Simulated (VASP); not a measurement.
# NaFe5O8 (R-3m) in VASP: electric field gradients with PBEsol+U

Aim: the electric field gradients of NaFe5O8 with PBEsol+U.

Everything below comes from runs of VASP 6.6.1. Logs are shortened: lines on timing, memory, paths and dates and some standing lists are left out, and cuts for length are marked.

### Step 1. The cell of the first run

It takes space group R-3m (No. 166, trigonal). Conventional cell: a = 6.035 Å, b = 6.035 Å, c = 14.942 Å, α = 90.00°, β = 90.00°, γ = 120.00°. Within 2.7 Å of Fe (site symmetry 2/m) lie 6 O at 2.04 to 2.10 Å. Within 2.5 Å of Fe (site symmetry 3m) lie 4 O at 1.90 to 2.04 Å. Within 2.9 Å of Na (site symmetry -3m) lie 6 O at 2.21 Å. O (site symmetry m) has 3 Fe at 1.90 to 2.04 Å and 1 Na at 2.21 Å within 2.5 Å. Within 2.7 Å of O (site symmetry 3m) lie 4 Fe at 2.04 to 2.10 Å.

### Step 2. Electric field gradients, PBEsol+U, collinear spin, ferromagnetic start

Input file INCAR:

```
SYSTEM = NaFe5O8
ALGO = Normal ; EDIFF = 1E-8
ENCUT = 520 ; GGA = PS
ISIF = 2 ; ISMEAR = -1
ISPIN = 2 ; LASPH = .TRUE.
LCHARG = .FALSE. ; LDAU = .TRUE.
LDAUJ = 0 0 0 ; LDAUL = 2 -1 -1
LDAUPRINT = 1 ; LDAUTYPE = 2
LDAUU = 3 0 0 ; LEFG = .TRUE.
LMAXMIX = 4 ; LORBIT = 11
LREAL = .FALSE. ; LWAVE = .FALSE.
MAGMOM = 4 3.8 4 3.8 4 0 0 0 0 0 0 0 0 0 ; NBANDS = 64
NELM = 150 ; PREC = Accurate
SIGMA = 0.02
```

Input file KPOINTS:

```
k-points
0
G
  4 4 4
  0 0 0
```

Input file POSCAR:

```
NaFe5O8
1.0
    3.0172743096      1.7420241349      4.9805657907
   -3.0172743096      1.7420241349      4.9805657907
    0.0000000000     -3.4840482697      4.9805657907
Fe Na O
5 1 8
Direct
    0.5000000000      0.5000000000      0.0000000000
    0.8814812287      0.8814812287      0.8814812287
    0.0000000000      0.5000000000      0.5000000000
    0.1185187713      0.1185187713      0.1185187713
    0.5000000000      0.0000000000      0.5000000000
    0.5000000000      0.5000000000      0.5000000000
    0.7577708364      0.2673722493      0.7577708364
    0.2673722493      0.7577708364      0.7577708364
    0.2422291636      0.2422291636      0.7326277507
    0.7326277507      0.2422291636      0.2422291636
    0.2422291636      0.7326277507      0.2422291636
    0.2548231799      0.2548231799      0.2548231799
    0.7451768201      0.7451768201      0.7451768201
    0.7577708364      0.7577708364      0.2673722493
```

Potentials or basis: VASP PAW PBE potentials, release 64 (Fe, Na_pv, O).

On the command line:

```sh
> cat potpaw_PBE.64/Fe/POTCAR potpaw_PBE.64/Na_pv/POTCAR potpaw_PBE.64/O/POTCAR > POTCAR
> mpirun -np 1 vasp_std > vasp.out
```

OUTCAR:

```text
SYSTEM = NaFe5O8
   EDIFF = 1E-8
   ENCUT = 520
   GGA = PS
   ISIF = 2
   ISMEAR = -1
   ISPIN = 2
   LASPH = .TRUE.
   LORBIT = 11
   LREAL = .FALSE.
   NELM = 150
   PREC = Accurate

 ion  position               nearest neighbor table
   1  0.500  0.500  0.000-   7 2.04   8 2.04  10 2.04  11 2.04  12 2.10  13 2.10   3 3.02   5 3.02
                             5 3.02   3 3.02
   2  0.881  0.881  0.881-  14 1.90   8 1.90   7 1.90  13 2.04
   3  0.000  0.500  0.500-   9 2.04  14 2.04  11 2.04   7 2.04  13 2.10  12 2.10   5 3.02   5 3.02
                             1 3.02   1 3.02
   4  0.119  0.119  0.119-   9 1.90  10 1.90  11 1.90  12 2.04
   5  0.500  0.000  0.500-   9 2.04  14 2.04  10 2.04   8 2.04  13 2.10  12 2.10   3 3.02   3 3.02
                             1 3.02   1 3.02
   6  0.500  0.500  0.500-   7 2.21   8 2.21  10 2.21  11 2.21   9 2.21  14 2.21
   7  0.758  0.267  0.758-   2 1.90   1 2.04   3 2.04   6 2.21
   8  0.267  0.758  0.758-   2 1.90   1 2.04   5 2.04   6 2.21
   9  0.242  0.242  0.733-   4 1.90   3 2.04   5 2.04   6 2.21
  10  0.733  0.242  0.242-   4 1.90   1 2.04   5 2.04   6 2.21
  11  0.242  0.733  0.242-   4 1.90   1 2.04   3 2.04   6 2.21
  12  0.255  0.255  0.255-   4 2.04   3 2.10   5 2.10   1 2.10
  13  0.745  0.745  0.745-   2 2.04   3 2.10   5 2.10   1 2.10
  14  0.758  0.758  0.267-   2 1.90   3 2.04   5 2.04   6 2.21

  LATTYP: Found a trigonal (rhomboedric) cell.
 ALAT       =     6.0782092709
 COS(alpha) =     0.5071573451

  Lattice vectors:

 A1 = (   3.0172743096,   1.7420241349,   4.9805657907)
 A2 = (  -3.0172743096,   1.7420241349,   4.9805657907)
 A3 = (   0.0000000000,  -3.4840482697,   4.9805657907)

Analysis of symmetry for initial positions (statically):
=====================================================================
 Subroutine PRICEL returns:
 Original cell was already a primitive cell.

 Routine SETGRP: Setting up the symmetry group for a
 trigonal (rhombohedral) supercell.

 Subroutine GETGRP returns: Found 12 space group operations
 (whereof 12 operations were pure point group operations)
 out of a pool of 12 trial point group operations.

The static configuration has the point symmetry D_3d.

Analysis of symmetry for dynamics (positions and initial velocities):
=====================================================================
 Subroutine PRICEL returns:
 Original cell was already a primitive cell.

 Routine SETGRP: Setting up the symmetry group for a
 trigonal (rhombohedral) supercell.

 Subroutine GETGRP returns: Found 12 space group operations
[... 2017 lines left out ...]
 ion       V_xx      V_yy      V_zz      V_xy      V_xz      V_yz
---------------------------------------------------------------------
   1     -33.356    17.263    16.093    -0.000     0.000    20.809
   2      -8.387    -8.387    16.775    -0.000     0.000    -0.000
   3       4.608   -20.701    16.093    21.918   -18.022   -10.405
   4      -8.387    -8.387    16.775    -0.000    -0.000    -0.000
   5       4.608   -20.701    16.093   -21.918    18.022   -10.405
   6       1.030     1.030    -2.059     0.000     0.000    -0.000
   7       9.679     7.155   -16.834    -2.186   -34.236    19.766
   8       9.679     7.155   -16.834     2.186    34.236    19.766
   9       5.893    10.941   -16.834    -0.000     0.000   -39.533
  10       9.679     7.155   -16.834     2.186    34.236    19.766
  11       9.679     7.155   -16.834    -2.186   -34.236    19.766
  12     -14.814   -14.814    29.629     0.000    -0.000    -0.000
  13     -14.814   -14.814    29.629     0.000     0.000    -0.000
  14       5.893    10.941   -16.834     0.000     0.000   -39.533
---------------------------------------------------------------------

 Electric field gradients after diagonalization (V/A^2)
 (convention: |V_zz| > |V_xx| > |V_yy|)
----------------------------------------------------------------------
 ion       V_xx      V_yy      V_zz     asymmetry (V_yy - V_xx)/ V_zz
----------------------------------------------------------------------
   1     -33.356    -4.140    37.496       0.779
   2      -8.387    -8.387    16.775       0.000
   3     -33.356    -4.140    37.496       0.779
   4      -8.387    -8.387    16.775       0.000
   5     -33.356    -4.140    37.496       0.779
   6       1.030     1.030    -2.059       0.000
   7      38.954     5.893   -44.847       0.737
   8      38.954     5.893   -44.847       0.737
   9      38.954     5.893   -44.847       0.737
  10      38.954     5.893   -44.847       0.737
  11      38.954     5.893   -44.847       0.737
  12     -14.814   -14.814    29.629       0.000
  13     -14.814   -14.814    29.629       0.000
  14      38.954     5.893   -44.847       0.737
----------------------------------------------------------------------

           NMR quadrupolar parameters

 Cq : quadrupolar parameter    Cq=e*Q*V_zz/h
 eta: asymmetry parameters     (V_yy - V_xx)/ V_zz
 Q  : nuclear electric quadrupole moment in mb (millibarn)
----------------------------------------------------------------------
 ion       Cq(MHz)       eta       Q (mb)
----------------------------------------------------------------------
   1       0.091       0.779       1.000
   2       0.041       0.000       1.000
   3       0.091       0.779       1.000
   4       0.041       0.000       1.000
   5       0.091       0.779       1.000
   6      -0.005       0.000       1.000
   7      -0.108       0.737       1.000
   8      -0.108       0.737       1.000
   9      -0.108       0.737       1.000
  10      -0.108       0.737       1.000
  11      -0.108       0.737       1.000
  12       0.072       0.000       1.000
  13       0.072       0.000       1.000
  14      -0.108       0.737       1.000
----------------------------------------------------------------------

 total charge

# of ion       s       p       d       tot
------------------------------------------
    1        0.370   0.514   5.775   6.658
    2        0.398   0.529   5.824   6.750
    3        0.370   0.514   5.775   6.658
    4        0.398   0.529   5.824   6.750
    5        0.370   0.514   5.775   6.658
    6        0.084   6.038   0.000   6.123
    7        1.554   3.446   0.000   5.000
    8        1.554   3.446   0.000   5.000
    9        1.554   3.446   0.000   5.000
   10        1.554   3.446   0.000   5.000
   11        1.554   3.446   0.000   5.000
   12        1.552   3.418   0.000   4.969
   13        1.552   3.418   0.000   4.969
   14        1.554   3.446   0.000   5.000
--------------------------------------------------
tot         14.414  36.152  28.972  79.538

 magnetization (x)

# of ion       s       p       d       tot
------------------------------------------
    1        0.026   0.034   4.198   4.258
    2        0.030   0.088   4.090   4.207
    3        0.026   0.034   4.198   4.258
    4        0.030   0.088   4.090   4.207
    5        0.026   0.034   4.198   4.258
    6        0.003   0.004   0.000   0.007
    7        0.018   0.355   0.000   0.373
    8        0.018   0.355   0.000   0.373
    9        0.018   0.355   0.000   0.373
   10        0.018   0.355   0.000   0.373
   11        0.018   0.355   0.000   0.373
   12        0.022   0.342   0.000   0.364
   13        0.022   0.342   0.000   0.364
   14        0.018   0.355   0.000   0.373
--------------------------------------------------
tot          0.292   3.093  20.774  24.160
```

stdout:

```text
POSCAR found type information on POSCAR FeNaO
 POSCAR found :  3 types and      14 ions
 scaLAPACK will be used
 -----------------------------------------------------------------------------
|                                                                             |
|                                                                             |
|     You enforced a specific xc type in the INCAR file but a different       |
|     I HOPE YOU KNOW WHAT YOU ARE DOING!                                     |
|                                                                             |
 -----------------------------------------------------------------------------

 LDA part: xc-table for (Slater+PW92), standard interpolation
 POSCAR, INCAR and KPOINTS ok, starting setup
 FFT: planning ... GRIDC
 FFT: planning ... GRID_SOFT
 FFT: planning ... GRID
 WAVECAR not read
 entering main loop
ion   1

ion   2

ion   3
     0.0000445    -2.1412652     0.3071958    -0.3108679     0.5320787    -1.2362600
     0.0000605    -2.1412652     0.3071958    -0.3108679     0.5320787    -1.2362600
     0.0000823    -2.1412651     0.3071958    -0.3108679     0.5320787    -1.2362600
     0.0001120    -2.1412651     0.3071958    -0.3108679     0.5320787    -1.2362600
[... 69 lines left out ...]
ion  13

ion  14
```

Run time: 12 min. Hardware: 1 thread of Intel Xeon Platinum 8259CL at 2.50GHz (Skylake/Cascade Lake), shared host; peak memory 0.5 GiB.

What came out:

- Free energy: -97.0063 eV
- Pressure: -4.9 GPa
- Largest force: 0.098 eV/Å
- Band gap on the k mesh: 0.64 eV (least direct gap 0.68 eV)
- Net moment: 25.00 μB per cell
- Site moments: Fe +4.26, +4.21 (each value once); Na +0.01; O +0.37, +0.36 (each value once) μB
- Largest electric field gradient by atom: Fe +37.5, +16.8 (each value once); Na -2.1; O -44.8, +29.6 (each value once) V/Å²
- Valence electrons inside the program's atomic spheres: Fe 6.66, 6.75 (each value once); Na 6.12; O 5.00, 4.97 (each value once)

Forces in eV/Å, atoms in the order of the input:
```
Fe   0.000  0.000  0.000
Fe   0.000  0.000  0.059
Fe   0.000  0.000  0.000
Fe   0.000  0.000 -0.059
Fe   0.000  0.000  0.000
Na   0.000  0.000  0.000
O    0.041 -0.024  0.086
O   -0.041 -0.024  0.086
O    0.000 -0.048 -0.086
O    0.041  0.024 -0.086
O   -0.041  0.024 -0.086
O    0.000  0.000  0.083
O    0.000  0.000 -0.083
O    0.000  0.048  0.086
```

Levels at points of the mesh, in eV from the valence-band top:
Spin up:
| k point | band 58 | band 59 | band 60 | band 61 | band 62 | band 63 |
| --- | --- | --- | --- | --- | --- | --- |
| (0.00, 0.00, 0.00) | -0.12 | -0.04 | -0.04 | 3.03 | 6.99 | 7.16 |
| (0.50, 0.00, 0.00) | -0.37 | -0.27 | -0.21 | 5.20 | 5.55 | 7.75 |
| (0.50, 0.50, 0.00) | -0.40 | -0.24 | -0.16 | 5.84 | 6.33 | 7.97 |
| (0.50, 0.50, 0.50) | -0.27 | 0.00 | 0.00 | 5.25 | 5.94 | 7.93 |
Spin down:
```
           k point  band 33  band 34  band 35  band 36  band 37  band 38
(0.00, 0.00, 0.00)    -1.22    -1.22    -0.89     0.64     0.64     0.97
(0.50, 0.00, 0.00)    -1.15    -1.00    -0.95     0.72     1.09     1.15
(0.50, 0.50, 0.00)    -1.55    -1.15    -0.87     0.79     0.98     1.09
(0.50, 0.50, 0.50)    -1.74    -1.21    -1.21     0.74     1.05     1.05
```

Electric field gradients, principal values (V/Å²):
```tsv
atom	least	middle	greatest (by size)
1 Fe	-4.140	-33.356	37.496
2 Fe	-8.387	-8.387	16.775
3 Fe	-4.140	-33.356	37.496
4 Fe	-8.387	-8.387	16.775
5 Fe	-4.140	-33.356	37.496
6 Na	1.030	1.030	-2.059
7 O	5.893	38.954	-44.847
8 O	5.893	38.954	-44.847
9 O	5.893	38.954	-44.847
10 O	5.893	38.954	-44.847
11 O	5.893	38.954	-44.847
12 O	-14.814	-14.814	29.629
13 O	-14.814	-14.814	29.629
14 O	5.893	38.954	-44.847
```

Eigenvalues of the final occupation matrices:
```tsv
site	spin	trace	eigenvalues
site 1 d	1	5.00	0.97 0.97 0.98 1.03 1.05
site 1 d	2	0.80	0.06 0.07 0.10 0.28 0.29
site 2 d	1	4.97	0.98 0.98 1.00 1.01 1.01
site 2 d	2	0.88	0.11 0.11 0.18 0.24 0.24
site 3 d	1	5.00	0.97 0.97 0.98 1.03 1.05
site 3 d	2	0.80	0.06 0.07 0.10 0.28 0.29
site 4 d	1	4.97	0.98 0.98 1.00 1.01 1.01
site 4 d	2	0.88	0.11 0.11 0.18 0.24 0.24
site 5 d	1	5.00	0.97 0.97 0.98 1.03 1.05
site 5 d	2	0.80	0.06 0.07 0.10 0.28 0.29
```

Caveat: the cell stands under tension; without QUAD_EFG the Cq values of the log hold for a quadrupole moment of 1 mb, not for the nuclei; the PAW data sets were made with another functional, which shifts forces and pressure a little; the run started ferromagnetic, and an antiferromagnetic order may lie lower in energy.
